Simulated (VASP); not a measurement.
# Settings for BAs: G0W0 on PBE

BAs, F-43m (no. 216), 2 atoms in the cell. PBE, GW; PAW potentials As_GW, B_GW (PBE set). VASP 6.6.1.

Wanted: quasiparticle gap at the zone centre within 0.05 eV; correction of the gap between the band edges on the mesh within 0.05 eV.

GW scheme: G0W0; Iterations: 1.

Correction of the gap between the band edges on the mesh: the quasiparticle gap less the starting one, each between the band edges on the mesh, wherever they lie.

POSCAR:
```
BAs
1.0
    0.0000000000      2.3885000000      2.3885000000
    2.3885000000      0.0000000000      2.3885000000
    2.3885000000      2.3885000000      0.0000000000
As B
1 1
Direct
    0.7500000000      0.7500000000      0.7500000000
    0.0000000000      0.0000000000      0.0000000000
```

The series start from Grid for exchange (PRECFOCK): Normal; Response cutoff (eV): 100; Band count (at most all that the basis holds): filled + 1.5 x plane waves under ENCUTGW; Orbital cutoff (eV): 400; k mesh: 3 3 3; Frequency points: 48; Groups of k points: 1. Each series keeps the choices made before it, and each single choice may use up half of a tolerance. Times cover all steps of a run.

## Grid for exchange (PRECFOCK)

| Grid for exchange (PRECFOCK) | Quasiparticle gap at the zone centre (eV) | Correction of the gap between the band edges on the mesh (eV) | Time (s) |
|---|---|---|---|
| Normal | 3.974 | 0.477 | 6.5 |
| Fast | 3.974 | 0.477 | 4.8 |
| Low | 3.974 | 0.477 | 4.8 |

Chosen: Normal; no other choice that stays within half of the tolerance saves 30 % of the time.

## Response cutoff (eV)

| Response cutoff (eV) | Quasiparticle gap at the zone centre (eV) | Correction of the gap between the band edges on the mesh (eV) | Time (s) |
|---|---|---|---|
| 50 | 3.828 | 0.243 | 4.9 |
| 100 | 3.974 | 0.477 | 6.5 |
| 150 | 4.042 | 0.572 | 8.3 |
| 200 | 4.070 | 0.610 | 9.6 |
| 300 (reference) | 4.092 | 0.645 | 17 |

Chosen: 300; the next looser run is off by more than half of the tolerance, so convergence isn't shown beyond this value.

## Band count (at most all that the basis holds)

| Band count (at most all that the basis holds) | Quasiparticle gap at the zone centre (eV) | Correction of the gap between the band edges on the mesh (eV) | Time (s) |
|---|---|---|---|
| filled + 0.15 x plane waves under ENCUTGW | 4.043 | 0.540 | 7.1 |
| filled + 0.4 x plane waves under ENCUTGW | 4.077 | 0.611 | 11 |
| filled + 0.8 x plane waves under ENCUTGW | 4.088 | 0.632 | 12 |
| filled + 1.5 x plane waves under ENCUTGW | 4.092 | 0.645 | 17 |
| filled + 2.0 x plane waves under ENCUTGW (reference) | 4.089 | 0.639 | 21 |

Chosen: filled + 0.8 x plane waves under ENCUTGW, the loosest value from which every tighter one stays within half of the tolerance.

## Orbital cutoff (eV)

| Orbital cutoff (eV) | Quasiparticle gap at the zone centre (eV) | Correction of the gap between the band edges on the mesh (eV) | Time (s) |
|---|---|---|---|
| 350 | 4.086 | 0.632 | 11 |
| 400 | 4.088 | 0.632 | 12 |
| 550 (reference) | 4.088 | 0.633 | 17 |

Chosen: 350.

## k mesh

| k mesh | Quasiparticle gap at the zone centre (eV) | Correction of the gap between the band edges on the mesh (eV) | Time (s) |
|---|---|---|---|
| 2 2 2 | 4.042 | 0.486 | 5.9 |
| 3 3 3 | 4.086 | 0.632 | 11 |
| 4 4 4 | 4.116 | 0.547 | 28 |
| 6 6 6 (reference) | 4.142 | 0.669 | 164 |

Chosen: 6 6 6; the next looser run is off by more than half of the tolerance, so convergence isn't shown beyond this value.

## Frequency points

| Frequency points | Quasiparticle gap at the zone centre (eV) | Correction of the gap between the band edges on the mesh (eV) | Time (s) |
|---|---|---|---|
| 8 | 3.966 | 0.693 | 541 |
| 16 | 4.130 | 0.696 | 897 |
| 32 | 4.143 | 0.661 | 154 |
| 48 | 4.142 | 0.669 | 164 |
| 96 (reference) | 4.131 | 0.661 | 225 |

Chosen: 32.

## Groups of k points

| Groups of k points | Quasiparticle gap at the zone centre (eV) | Correction of the gap between the band edges on the mesh (eV) | Time (s) |
|---|---|---|---|
| 1 | 4.143 | 0.661 | 154 |
| 4 | 4.143 | 0.661 | 135 |

Chosen: 1.

A joint check of all choices isn't shown.

## The input

INCAR.step1:
```
SYSTEM = BAs
PREC = Accurate
ENCUT = 350
ISMEAR = 0
SIGMA = 0.05
LASPH = .TRUE.
LREAL = .FALSE.
GGA = PE
ALGO = Normal
EDIFF = 1E-8
NELM = 150
LWAVE = .TRUE.
LCHARG = .FALSE.
```

INCAR.step2, as INCAR.step1 but for:
```
- ALGO = Normal
- NELM = 150
+ ALGO = Exact
+ NELM = 1
+ ISTART = 1
+ NBANDS = 260
+ LOPTICS = .TRUE.
```

INCAR.step3:
```
SYSTEM = BAs
PREC = Accurate
ENCUT = 350
ISMEAR = 0
SIGMA = 0.05
LASPH = .TRUE.
LREAL = .FALSE.
GGA = PE
ALGO = EVGW0
NBANDS = 260
NBANDSGW = 8
ENCUTGW = 300
NOMEGA = 32
PRECFOCK = Normal
ISTART = 1
LWAVE = .FALSE.
LCHARG = .FALSE.
NELMGW = 1
```

KPOINTS:
```
Automatic mesh
0
Gamma
  6 6 6
  0 0 0
```

Commands (each step's output is kept before the next begins):
```
cat potpaw_PBE.64/As_GW/POTCAR potpaw_PBE.64/B_GW/POTCAR > POTCAR
cp INCAR.step1 INCAR
mpirun -np 4 vasp_std > vasp.out
cp INCAR.step2 INCAR
mpirun -np 4 vasp_std > vasp.out
cp INCAR.step3 INCAR
mpirun -np 4 vasp_std > vasp.out
```

The chosen input took VASP 6.6.1 154 s on 4 cores (Intel Xeon 6975P-C (Granite Rapids)), a shared host.

## An input that fails: NCORE = 2 in the GW step

VASP's message: VASP internal routines have requested a change of the k-point set. Unfortunately, this is only possible if NPAR=number of nodes. Please remove the tag NPAR from the INCAR file and restart the ….

Changes against the starting input:
```
(step 3)
+ NCORE = 2
```
